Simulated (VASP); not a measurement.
# FePSe3 with r2SCAN: from relaxation to properties, part 3 of 6

Aim: relax FePSe3 with r2SCAN, compute its properties on that cell and hold them against experiment. The start is a computed cell from the Materials Project.

VASP 6.6.1; r2SCAN, spin-polarised from a ferromagnetic start; plane waves and PAW (Fe, P, Se).

Still holding for the runs below: The magnetic state follows from one typed start and may not be the lowest. Experiment finds antiferromagnetic order in this phase (below 122 K, arxiv:2207.08589), so this ferromagnetic run describes another state. The bonds form layers, held to each other by dispersion, which r2SCAN holds only at short range, so the spacing between them may come out too wide.

So far. Step 2 (Relaxing cell and atoms (r2SCAN)): It ends with a largest force of 0.007 eV/Å and a pressure of 0.02 GPa. The relaxed cell has a = 6.267, c = 20.468 Å (conventional setting).

## 3. Second relaxation

The basis stayed that of the start cell while the cell moved. A rerun from the cell reached resets it; the error of the finite cutoff stays. The mesh changes with the cell too.

Input file INCAR:

```
SYSTEM = FePSe3
PREC = Accurate
ENCUT = 400
EDIFF = 1E-06
NELM = 100
ISMEAR = 0
SIGMA = 0.05
LREAL = .FALSE.
ALGO = Normal
METAGGA = R2SCAN
LASPH = .TRUE.
NBANDS = 50
ISPIN = 2
MAGMOM = 3 3 0 0 0 0 0 0 0 0
LMAXMIX = 4
LORBIT = 11
LWAVE = .FALSE.
LCHARG = .FALSE.
KPAR = 8
IBRION = 2
NSW = 60
ISIF = 3
EDIFFG = -0.01
```

Input file POSCAR:

```
FePSe3
1.0
    3.1337250483      1.8092555378      6.8225313530
   -3.1337237818      1.8092577314      6.8225313530
   -0.0000012665     -3.6185132692      6.8225313530
Fe P Se
2 2 6
Direct
    0.1667007289      0.1667007289      0.1667007289
    0.8332992711      0.8332992711      0.8332992711
    0.4462636254      0.4462636254      0.4462636254
    0.5537363746      0.5537363746      0.5537363746
    0.7603686243      0.0796234586      0.4199145506
    0.0796234586      0.4199145506      0.7603686243
    0.4199145506      0.7603686243      0.0796234586
    0.2396313757      0.9203765414      0.5800854494
    0.9203765414      0.5800854494      0.2396313757
    0.5800854494      0.2396313757      0.9203765414
```

Input file KPOINTS:

```
Automatic mesh
0
Gamma
4 4 4
0 0 0
```

Potentials, in the order of the species: Fe, P and Se (PBE family, release 64).

Command:

```console
> mpirun -np 8 vasp_std
```

The log of the run:

```text
[banner, memory and clock lines left out]
running    8 mpi-ranks, on    1 nodes
 distrk:  each k-point on    1 cores,    8 groups
 distr:  one band on    1 cores,    1 groups

 POSCAR found type information on POSCAR FeP Se
 POSCAR found :  3 types and      10 ions
 [... a notice as in an earlier step ...]

 [... a notice as in an earlier step ...]

 LDA part: xc-table for (None), standard interpolation
 POSCAR, INCAR and KPOINTS ok, starting setup
 FFT: planning ... GRIDC
 FFT: planning ... GRID_SOFT
 FFT: planning ... GRID
 WAVECAR not read
 entering main loop
       N       E                     dE             d eps       ncg     rms          rms(c)
DAV:   1     0.314012979447E+03    0.31401E+03   -0.21058E+04  2800   0.926E+02
DAV:   2    -0.993195970880E+02   -0.41333E+03   -0.38262E+03  2924   0.229E+02
DAV:   3    -0.147402492888E+03   -0.48083E+02   -0.45902E+02  3688   0.913E+01
DAV:   4    -0.149262668280E+03   -0.18602E+01   -0.18372E+01  3432   0.204E+01
DAV:   5    -0.149329812341E+03   -0.67144E-01   -0.67053E-01  3728   0.354E+00    0.296E+01
DAV:   6    -0.163780539597E+03   -0.14451E+02   -0.15642E+02  3766   0.105E+02    0.787E+01
DAV:   7    -0.133236048327E+03    0.30544E+02   -0.51069E+01  3448   0.977E+01    0.143E+01
DAV:   8    -0.134812460853E+03   -0.15764E+01   -0.67643E+00  3534   0.120E+01    0.889E+00
DAV:   9    -0.134805815041E+03    0.66458E-02   -0.54223E-01  3976   0.458E+00    0.493E+00
DAV:  10    -0.135024552860E+03   -0.21874E+00   -0.23693E-01  3928   0.364E+00    0.364E+00
DAV:  11    -0.134990606221E+03    0.33947E-01   -0.74122E-02  3760   0.329E+00    0.182E+00
DAV:  12    -0.134984729878E+03    0.58763E-02   -0.31361E-02  4070   0.201E+00    0.775E-01
DAV:  13    -0.134981419139E+03    0.33107E-02   -0.19070E-02  4236   0.151E+00    0.216E-01
DAV:  14    -0.134982318766E+03   -0.89963E-03   -0.40601E-03  4134   0.350E-01    0.110E-01
DAV:  15    -0.134982413207E+03   -0.94441E-04   -0.29135E-04  3986   0.165E-01    0.549E-02
DAV:  16    -0.134982427591E+03   -0.14384E-04   -0.56720E-05  3398   0.413E-02    0.430E-02
DAV:  17    -0.134982432053E+03   -0.44617E-05   -0.94392E-06  3612   0.316E-02    0.236E-02
DAV:  18    -0.134982428724E+03    0.33285E-05   -0.11808E-05  3530   0.431E-02    0.461E-03
DAV:  19    -0.134982429145E+03   -0.42057E-06   -0.31052E-06  2648   0.108E-02
   1 F= -.13498243E+03 E0= -.13497964E+03  d E =-.134982E+03  mag=     8.0001
 curvature:   0.00 expect dE= 0.000E+00 dE for cont linesearch  0.000E+00
 trial: gam= 0.00000 g(F)=  0.303E-04 g(S)=  0.550E-04 ort = 0.000E+00 (trialstep = 0.100E+01)
 search vector abs. value=  0.853E-04
 reached required accuracy - stopping structural energy minimisation
```

The job ended after 2.9 min (8 MPI ranks of Intel Xeon 6975P-C (Granite Rapids), shared host; peak memory 4.6 GiB; 23 min of CPU time).

OUTCAR, selected parts (step 3):

```text
  LATTYP: Found a trigonal (rhomboedric) cell.
 ALAT       =     7.7227308863
 COS(alpha) =     0.6706863022

The static configuration has the point symmetry S_6 .

 Found     14 irreducible k-points:

   k-points           NKPTS =     14   k-points in BZ     NKDIM =     14   number of bands    NBANDS=     50

   dimension x,y,z NGX =    50 NGY =   50 NGZ =   50
   dimension x,y,z NGXF=   100 NGYF=  100 NGZF=  100

   ENCUT  =  400.0 eV  29.40 Ry    5.42 a.u.  12.59 12.59 12.59*2*pi/ulx,y,z

   NELECT =      62.0000    total number of electrons

 E-fermi :   3.5811

 spin component 1
 k-point     1 :       0.0000    0.0000    0.0000
  band No.  band energies     occupation
    ...
     31       2.0320      1.00000
     32       2.4079      1.00000
     33       2.4079      1.00000
     34       3.0989      1.00000
     35       3.0989      1.00000
     36       5.0834      0.00000
     37       5.4079      0.00000
     38       6.1400      0.00000
     39       6.1400      0.00000
     40       6.6312      0.00000
    ...

 k-point     2 :       0.2500    0.0000   -0.0000
  band No.  band energies     occupation
    ...
     31       1.6263      1.00000
     32       2.3195      1.00000
     33       2.5655      1.00000
     34       2.6331      1.00000
     35       2.9983      1.00000
     36       5.6098      0.00000
     37       5.7056      0.00000
     38       6.2062      0.00000
     39       6.4337      0.00000
     40       6.5180      0.00000
    ...

 k-point     3 :       0.5000    0.0000   -0.0000
  band No.  band energies     occupation
    ...
     31       1.8623      1.00000
     32       2.1291      1.00000
     33       2.4175      1.00000
     34       2.7732      1.00000
     35       3.0516      1.00000
     36       5.4809      0.00000
     37       5.5772      0.00000
     38       5.8805      0.00000
     39       6.4121      0.00000
     40       6.5803      0.00000
    ...

 k-point     4 :       0.2500    0.2500   -0.0000
  band No.  band energies     occupation
    ...
     31       1.5791      1.00000
     32       2.3961      1.00000
     33       2.5399      1.00000
     34       2.6165      1.00000
     35       2.9176      1.00000
     36       5.6009      0.00000
     37       5.7552      0.00000
     38       6.1643      0.00000
     39       6.5380      0.00000
     40       6.6494      0.00000
    ...

  Total        0.0375999      0.0375999      0.0925966      0.0000003      0.0000000      0.0000000
  in kB        0.2595613      0.2595613      0.6392166      0.0000019      0.0000000      0.0000000
  external PRESSURE =       0.3861131 kB  Pullay stress =       0.0000000 kB

  energy-cutoff  :      400.00
  volume of cell :      232.09
      direct lattice vectors                 reciprocal lattice vectors
     3.133725048  1.809255538  6.822531353     0.159554586  0.092118809  0.048857721
    -3.133723782  1.809257731  6.822531353    -0.159554521  0.092118920  0.048857721
    -0.000001267 -3.618513269  6.822531353    -0.000000064 -0.184237729  0.048857721

 POSITION                                       TOTAL-FORCE (eV/Angst)
 -----------------------------------------------------------------------------------
     -0.00000      0.00000      3.41196         0.000000      0.000000     -0.002199
     -0.00000     -0.00000     17.05563         0.000000      0.000000      0.002199
      0.00000     -0.00000      9.13394         0.000000      0.000000     -0.004686
     -0.00000      0.00000     11.33365         0.000000      0.000000      0.004686
      2.13327      0.00029      8.59575        -0.007542      0.006205      0.000666
     -1.06638     -1.84761      8.59575         0.009145      0.003429      0.000666
     -1.06689      1.84732      8.59575        -0.001603     -0.009634      0.000666
     -2.13327     -0.00029     11.87184         0.007542     -0.006205     -0.000666
      1.06638      1.84761     11.87184        -0.009145     -0.003429     -0.000666
      1.06689     -1.84732     11.87184         0.001603      0.009634     -0.000666
 -----------------------------------------------------------------------------------
    total drift:                               -0.000000      0.000000      0.000000

  FREE ENERGIE OF THE ION-ELECTRON SYSTEM (eV)
  ---------------------------------------------------
  free  energy   TOTEN  =      -134.9824291447 eV

  energy  without entropy=     -134.9768463648  energy(sigma->0) =     -134.97963775

 total charge
# of ion       s       p       d       tot
------------------------------------------
    1        0.308   0.334   6.020   6.662
    2        0.308   0.334   6.020   6.662
    3        1.008   1.402   0.000   2.410
    4        1.008   1.402   0.000   2.410
    5        1.475   2.371   0.050   3.896
    6        1.475   2.371   0.050   3.896
    7        1.475   2.371   0.050   3.896
    8        1.475   2.371   0.050   3.896
    9        1.475   2.371   0.050   3.896
   10        1.475   2.371   0.050   3.896
--------------------------------------------------
tot         11.485  17.697  12.341  41.524

 magnetization (x)
# of ion       s       p       d       tot
------------------------------------------
    1        0.030   0.019   3.446   3.496
    2        0.030   0.019   3.446   3.496
    3       -0.007  -0.003   0.000  -0.010
    4       -0.007  -0.003   0.000  -0.010
    5        0.009   0.088   0.000   0.098
    6        0.009   0.088   0.000   0.098
    7        0.009   0.088   0.000   0.098
    8        0.009   0.088   0.000   0.098
    9        0.009   0.088   0.000   0.098
   10        0.009   0.088   0.000   0.098
--------------------------------------------------
tot          0.104   0.563   6.894   7.561

[... 2 parts as in an earlier step ...]

[... 11 further parts left out ...]
```

CONTCAR:

```
FePSe3
   1.00000000000000
     3.1337250483000001    1.8092555377999999    6.8225313529999996
    -3.1337237818000001    1.8092577314000000    6.8225313529999996
    -0.0000012665000000   -3.6185132692000002    6.8225313529999996
  Fe              P               Se
     2     2     6
Direct
     0.1667007288999969    0.1667007288999969    0.1667007288999969
     0.8332992711000031    0.8332992711000031    0.8332992711000031
     0.4462636254000003    0.4462636254000003    0.4462636254000003
     0.5537363745999997    0.5537363745999997    0.5537363745999997
     0.7603686242999999    0.0796234585999969    0.4199145505999979
     0.0796234585999969    0.4199145505999979    0.7603686242999999
     0.4199145505999979    0.7603686242999999    0.0796234585999969
     0.2396313757000001    0.9203765414000031    0.5800854494000021
     0.9203765414000031    0.5800854494000021    0.2396313757000001
     0.5800854494000021    0.2396313757000001    0.9203765414000031
```

Little changed from the start: no atom moved by 0.005 Å and no cell edge by 0.1 %.

This step gave:

```
irreducible k-points                              : 14
free energy (TOTEN)                               : -134.9824 eV
energy at zero smearing                           : -134.9796 eV
Fermi energy                                      : 3.581 eV
pressure                                          : 0.03861 GPa
moment of the cell, from the last line of the log : 8.000 μB
SCF cycles over all ionic steps                   : 19
```

It ends with a largest force of 0.010 eV/Å and a pressure of 0.04 GPa. The volume moved by under 0.01 %: the run met its threshold at the first step.

(Part 3 of 6 ends here.)

[Lines on the potential files, build, host, timing and source positions are cut from VASP's logs without a mark.]

[Logs are printed without paths, hosts, clocks, repeated set-up lines and the standing remarks that a program may print on its own settings, such as how far it seeks lower states.]

[Hosts, paths, dates, database ids (printed as entryN), source tags and the programs' standing remarks are cut or masked in the printed files.]

[A measured line is paired with the nearest computed mode of its activity, which favours agreement.]

[In band tables of VASP the shares of atoms and orbitals are scaled to a sum of 1 inside the atoms' spheres.]
